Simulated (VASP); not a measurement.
# Sb3Au (Im-3m) in VASP: a series of runs

Runs on Sb3Au. Level: r2SCAN. Tasks: single point.

Everything below comes from runs of VASP 6.6.1. Logs are shortened: lines on timing, memory, paths and dates and some standing lists are left out, and cuts for length are marked.

### Step 1. The cell of the first run

The structure is cubic, space group Im-3m (No. 229). The conventional cell has a = 6.034 Å, b = 6.034 Å, c = 6.034 Å, α = 90.00°, β = 90.00°, γ = 90.00°. Sb (site symmetry 4/mmm) has 4 Sb at 3.02 Å and 2 Au at 3.02 Å within 4.0 Å. Within 4.0 Å of Au (site symmetry m-3m) lie 6 Sb at 3.02 Å.

### Step 2. Single point, r2SCAN (27.46 Å³/atom)

Contents of POSCAR:

```
Sb3Au
1.0
   -3.0170886251      3.0170886251      3.0170886251
    3.0170886251     -3.0170886251      3.0170886251
    3.0170886251      3.0170886251     -3.0170886251
Sb Au
3 1
Direct
    0.0000000000      0.5000000000      0.5000000000
    0.5000000000      0.0000000000      0.5000000000
    0.5000000000      0.5000000000      0.0000000000
    0.0000000000      0.0000000000      0.0000000000
```

Contents of INCAR.step1:

```
PREC     = Accurate       # precision mode
ENCUT    = 520            # plane-wave cutoff, eV
ISMEAR   = 0              # smearing method
SIGMA    = 0.1            # smearing width, eV
LREAL    = False          # projectors in reciprocal space
LASPH    = True           # aspherical terms in the spheres
NELM     = 60             # most SCF steps
NBANDS   = 21             # bands
GGA      = PE             # functional
ALGO     = Normal         # electronic algorithm
EDIFF    = 1E-4           # SCF threshold, eV
LWAVE    = True           # write WAVECAR
LCHARG   = False          # write CHGCAR
```

Contents of INCAR.step2:

```
PREC     = Accurate       # precision mode
ENCUT    = 520            # plane-wave cutoff, eV
EDIFF    = 1E-7           # SCF threshold, eV
ISMEAR   = 0              # smearing method
SIGMA    = 0.1            # smearing width, eV
LREAL    = False          # projectors in reciprocal space
LASPH    = True           # aspherical terms in the spheres
NELM     = 60             # most SCF steps
ALGO     = Normal         # electronic algorithm
ISIF     = 2              # what is computed and relaxed
LWAVE    = False          # write WAVECAR
LCHARG   = False          # write CHGCAR
METAGGA  = R2SCAN         # meta-GGA
LMIXTAU  = True         
NBANDS   = 21             # bands
ISTART   = 1
```

Contents of KPOINTS:

```
Automatic mesh
0
Gamma
  10 10 10
```

Potentials or basis: VASP PAW PBE potentials, release 64 (Sb, Au).

On the command line:

```bash
cat potpaw_PBE.64/Sb/POTCAR potpaw_PBE.64/Au/POTCAR > POTCAR
cp INCAR.step1 INCAR
mpirun -np 1 vasp_std > vasp.out
cp INCAR.step2 INCAR
mpirun -np 1 vasp_std > vasp.out
```

OUTCAR:

```text
PREC = Accurate
   ENCUT = 520
   EDIFF = 1E-7
   ISMEAR = 0
   LREAL = False
   LASPH = True
   NELM = 60
   ISIF = 2
   METAGGA = R2SCAN
   ISTART = 1

 ion  position               nearest neighbor table
   1  0.000  0.500  0.500-   2 3.02   3 3.02   4 3.02   4 3.02   3 3.02   2 3.02
   2  0.500  0.000  0.500-   1 3.02   3 3.02   4 3.02   3 3.02   4 3.02   1 3.02
   3  0.500  0.500  0.000-   1 3.02   2 3.02   4 3.02   2 3.02   1 3.02   4 3.02
   4  0.000  0.000  0.000-   1 3.02   2 3.02   3 3.02   1 3.02   2 3.02   3 3.02

  LATTYP: Found a body centered cubic cell.
 ALAT       =     6.0341772502

  Lattice vectors:

 A1 = (  -3.0170886251,   3.0170886251,   3.0170886251)
 A2 = (   3.0170886251,  -3.0170886251,   3.0170886251)
 A3 = (   3.0170886251,   3.0170886251,  -3.0170886251)

Analysis of symmetry for initial positions (statically):
=====================================================================
 Subroutine PRICEL returns:
 Original cell was already a primitive cell.

 Routine SETGRP: Setting up the symmetry group for a
 body centered cubic supercell.

 Subroutine GETGRP returns: Found 48 space group operations
 (whereof 48 operations were pure point group operations)
 out of a pool of 48 trial point group operations.

The static configuration has the point symmetry O_h .

Analysis of symmetry for dynamics (positions and initial velocities):
=====================================================================
 Subroutine PRICEL returns:
 Original cell was already a primitive cell.

 Routine SETGRP: Setting up the symmetry group for a
 body centered cubic supercell.

 Subroutine GETGRP returns: Found 48 space group operations
 (whereof 48 operations were pure point group operations)
 out of a pool of 48 trial point group operations.

The dynamic configuration has the point symmetry O_h .

 Subroutine INISYM returns: Found 48 space group operations
 (whereof 48 operations are pure point group operations),
 and found     1 'primitive' translations

----------------------------------------------------------------------------------------

                                     Primitive cell

  volume of cell :     109.8561

  direct lattice vectors                    reciprocal lattice vectors
    -3.017088625  3.017088625  3.017088625     0.000000000  0.165722676  0.165722676
     3.017088625 -3.017088625  3.017088625     0.165722676  0.000000000  0.165722676
     3.017088625  3.017088625 -3.017088625     0.165722676  0.165722676  0.000000000

  length of vectors
     5.225750790  5.225750790  5.225750790     0.234367256  0.234367256  0.234367256

  position of ions in fractional coordinates (direct lattice)
     0.000000000  0.500000000  0.500000000
     0.500000000  0.000000000  0.500000000
     0.500000000  0.500000000  0.000000000
     0.000000000  0.000000000  0.000000000

  ion indices of the primitive-cell ions
   primitive index   ion index
                 1           1
                 2           2
                 3           3
                 4           4

----------------------------------------------------------------------------------------

 KPOINTS: Automatic mesh

Automatic generation of k-mesh.
 Grid dimensions read from file:
 generate k-points for:   10   10   10

 Generating k-lattice:

  Cartesian coordinates                     Fractional coordinates (reciprocal lattice)
     0.000000000  0.016572268  0.016572268     0.100000000  0.000000000  0.000000000
     0.016572268  0.000000000  0.016572268     0.000000000  0.100000000  0.000000000
     0.016572268  0.016572268  0.000000000     0.000000000  0.000000000  0.100000000

  Length of vectors
     0.023436726  0.023436726  0.023436726

  Shift w.r.t. Gamma in fractional coordinates (k-lattice)
     0.000000000  0.000000000  0.000000000

 Subroutine IBZKPT returns following result:
 ===========================================

 Found     47 irreducible k-points:

 Following reciprocal coordinates:
            Coordinates               Weight
  0.000000  0.000000  0.000000      1.000000
  0.100000  0.000000  0.000000     12.000000
  0.200000  0.000000  0.000000     12.000000
  0.300000  0.000000  0.000000     12.000000
  0.400000  0.000000  0.000000     12.000000
  0.500000  0.000000  0.000000      6.000000
[... 16 lines left out ...]
  0.300000  0.300000  0.100000      8.000000
 -0.300000  0.300000  0.100000     24.000000
 [... further k-points ...]
   k-points           NKPTS =     47   k-points in BZ     NKDIM =     47   number of bands    NBANDS=     21
   number of dos      NEDOS =    301   number of ions     NIONS =      4
   total plane-waves  NPLWV =  64000
   dimension x,y,z NGX =    40 NGY =   40 NGZ =   40
   dimension x,y,z NGXF=    80 NGYF=   80 NGZF=   80
   ions per type =               3   1
   NGX,Y,Z   is equivalent  to a cutoff of  12.73, 12.73, 12.73 a.u.
   NGXF,Y,Z  is equivalent  to a cutoff of  25.45, 25.45, 25.45 a.u.
 SYSTEM =  unknown system
   PREC   = accura    normal or accurate (medium, high low for compatibility)
   ISTART =      1    job   : 0-new  1-cont  2-samecut
   ICHARG =      0    charge: 1-file 2-atom 10-const
   ISPIN  =      1    spin polarized calculation?
   LNONCOLLINEAR =      F non collinear calculations
   LSORBIT =      F    spin-orbit coupling
   LASPH  =      T    aspherical Exc in radial PAW
   ENCUT  =  520.0 eV  38.22 Ry    6.18 a.u.   9.72  9.72  9.72*2*pi/ulx,y,z
   NELM   =     60;   NELMIN=  2; NELMDL=  0     # of ELM steps
   EDIFF  = 0.1E-06   stopping-criterion for ELM
   LREAL  =      F    real-space projection
   EDIFFG = 0.1E-05   stopping-criterion for IOM
   NSW    =      0    number of steps for IOM
   IBRION =     -1    ionic relax: 0-MD 1-quasi-New 2-CG
   NFREE  =      0    steps in history (QN), initial steepest desc. (CG)
   ISIF   =      2    stress and relaxation
   ISYM   =      2    0-nonsym 1-usesym 2-fastsym
   POTIM  = 0.5000    time-step for ionic-motion
   TEBEG  =    0.0;   TEEND  =   0.0 temperature during run
   PSTRESS=    0.0 pullay stress
   NELECT =      26.0000    total number of electrons
   NUPDOWN=      -1.0000    fix difference up-down
   EMIN   =  10.00;   EMAX   =-10.00  energy-range for DOS
   EFERMI =   0.00;   METHOD = LEGACY
   ISMEAR =     0;   SIGMA  =   0.10  broadening in eV -4-tet -1-fermi 0-gaus
   EFERMI_NEDOS =   21; number of points for ismear=-14 and -15
   IALGO  =     38    algorithm
   IMIX   =      4    mixing-type and parameters
     AMIX     =   0.40;   BMIX     =  1.00
     AMIX_MAG =   1.60;   BMIX_MAG =  1.00
  volume/ion in A,a.u.               =      27.46       185.34
  Fermi-wavevector in a.u.,A,eV,Ry     =   1.012647  1.913624 13.952135  1.025453
  Thomas-Fermi vector in A             =   2.145768
   LORBIT       =      0    0 simple, 1 ext, 2 COOP (PROOUT), +10 PAW based schemes
   METAGGA = R2SCAN    functional components
   LHFCALC =     F    Hartree Fock is set to
   AEXX    =    0.0000 exact exchange contribution
   IVDW    =     0    specifies the selected vdW correction
   LEPSILON=     F    determine dielectric tensor
   LRPA    =     F    only Hartree local field effects (RPA)
 non-spin polarized calculation
 Gauss-broadening in eV      SIGMA  =   0.10
  energy-cutoff  :      520.00
  volume of cell :      109.86
 maximum number of plane-waves:      2988
   NGX = 19   NGY = 19   NGZ = 19

 number of electron      25.9999998 magnetization

 Free energy of the ion-electron system (eV)
  ---------------------------------------------------
  ext. energy  EPLUGINS =         0.00000000
  ---------------------------------------------------
  free energy    TOTEN  =      -127.38622987 eV

  energy without entropy =     -127.37355634  energy(sigma->0) =     -127.37989310

 E-fermi :   6.8905     XC(G=0): -10.5459

 val. band max:        6.8886792498   @ k =  -0.4000  -0.4000   0.1000
 cond. band min:       6.8963954868   @ k =   0.2000   0.1000  -0.0000
 fundamental gap:      0.0077162370
 Fermi energy:         6.8905094085

 k-point     1 :       0.0000    0.0000    0.0000
  band No.  band energies     occupation
      1      -5.6663      2.00000
      2      -0.7548      2.00000
      3      -0.7548      2.00000
      4       2.7389      2.00000
      5       2.7389      2.00000
      6       2.7389      2.00000
[... 13 lines left out ...]
     20      12.2932      0.00000
     21      12.2932      0.00000

 k-point     2 :       0.1000    0.0000    0.0000
  band No.  band energies     occupation
      1      -5.5895      2.00000
      2      -0.9863      2.00000
      3      -0.8033      2.00000
      4       2.5411      2.00000
      5       2.5898      2.00000
      6       2.7499      2.00000
[... 13 lines left out ...]
     20      11.9454      0.00000
     21      12.4256      0.00000

 k-point     3 :       0.2000    0.0000    0.0000
  band No.  band energies     occupation
      1      -5.3620      2.00000
      2      -1.5544      2.00000
      3      -0.9177      2.00000
      4       2.2687      2.00000
      5       2.4266      2.00000
      6       2.6754      2.00000
[... 13 lines left out ...]
     20      12.3310      0.00000
     21      12.7902      0.00000
[... 457 lines left out ...]
 k-point    23 :       0.3000    0.3000    0.1000
  band No.  band energies     occupation
      1      -3.4798      2.00000
      2      -3.4798      2.00000
      3      -2.4138      2.00000
      4       1.4051      2.00000
      5       2.0379      2.00000
      6       2.0379      2.00000
[... 13 lines left out ...]
     20      11.8713      0.00000
     21      12.8506      0.00000

 k-point    24 :      -0.3000    0.3000    0.1000
  band No.  band energies     occupation
      1      -4.9312      2.00000
      2      -2.4032      2.00000
      3      -0.9266      2.00000
      4       1.9225      2.00000
      5       2.0122      2.00000
      6       2.3914      2.00000
[... 13 lines left out ...]
     20      13.4637      0.00000
     21      13.7411      0.00000

 [... further k-points ...]

------------------------ aborting loop because EDIFF is reached ----------------------------------------

  FORCE on cell =-STRESS in cart. coord.  units (eV):
  Direction    XX          YY          ZZ          XY          YZ          ZX
  --------------------------------------------------------------------------------------
  -------------------------------------------------------------------------------------
  Total       -2.5915839     -2.5915839     -2.5915839     -0.0000000     -0.0000000     -0.0000000
  in kB      -37.7965069    -37.7965069    -37.7965069     -0.0000000     -0.0000000     -0.0000000
  external PRESSURE =     -37.7965069 kB  Pullay stress =       0.0000000 kB

 VOLUME and BASIS-vectors are now :
 -----------------------------------------------------------------------------
  energy-cutoff  :      520.00
  volume of cell :      109.86
      direct lattice vectors                 reciprocal lattice vectors
    -3.017088625  3.017088625  3.017088625     0.000000000  0.165722676  0.165722676
     3.017088625 -3.017088625  3.017088625     0.165722676  0.000000000  0.165722676
     3.017088625  3.017088625 -3.017088625     0.165722676  0.165722676  0.000000000

 POSITION                                       TOTAL-FORCE (eV/Angst)
 -----------------------------------------------------------------------------------
      3.01709      0.00000      0.00000        -0.000000     -0.000000     -0.000000
      0.00000      3.01709      0.00000        -0.000000     -0.000000      0.000000
      0.00000      0.00000      3.01709         0.000000      0.000000     -0.000000
      0.00000      0.00000      0.00000        -0.000000     -0.000000     -0.000000
 -----------------------------------------------------------------------------------
    total drift:                               -0.000000      0.000000      0.000000

  FREE ENERGIE OF THE ION-ELECTRON SYSTEM (eV)
  ---------------------------------------------------
  free  energy   TOTEN  =      -127.3862298700 eV

  energy  without entropy=     -127.3735563372  energy(sigma->0) =     -127.37989310
```

Wall time 5 min (1 thread of Intel Xeon 8259CL, shared host); peak memory 0.32 GiB.

Results:

```
Free energy            : -127.3862 eV
Pressure               : -3.8 GPa
Band gap on the k mesh : zero (bands 13 and 14 overlap by 3.02 eV)
```

Levels at points of the mesh, in eV from the Fermi level:
```csv
k point,band 11,band 12,band 13,band 14,band 15,band 16
"(0.00, 0.00, 0.00)",-3.44,-1.54,-1.54,-1.54,-1.02,4.11
"(0.50, 0.00, 0.00)",-2.18,-0.57,-0.05,0.10,1.15,2.64
"(0.50, 0.50, 0.50)",-3.69,-0.18,-0.18,-0.18,0.39,6.46
```

Caveat: the cell stands under tension; the PAW data sets were made with another functional, which shifts forces and pressure a little; spin-orbit coupling is left out, which moves the levels of the heavy elements.

[end of part 1 of 2]
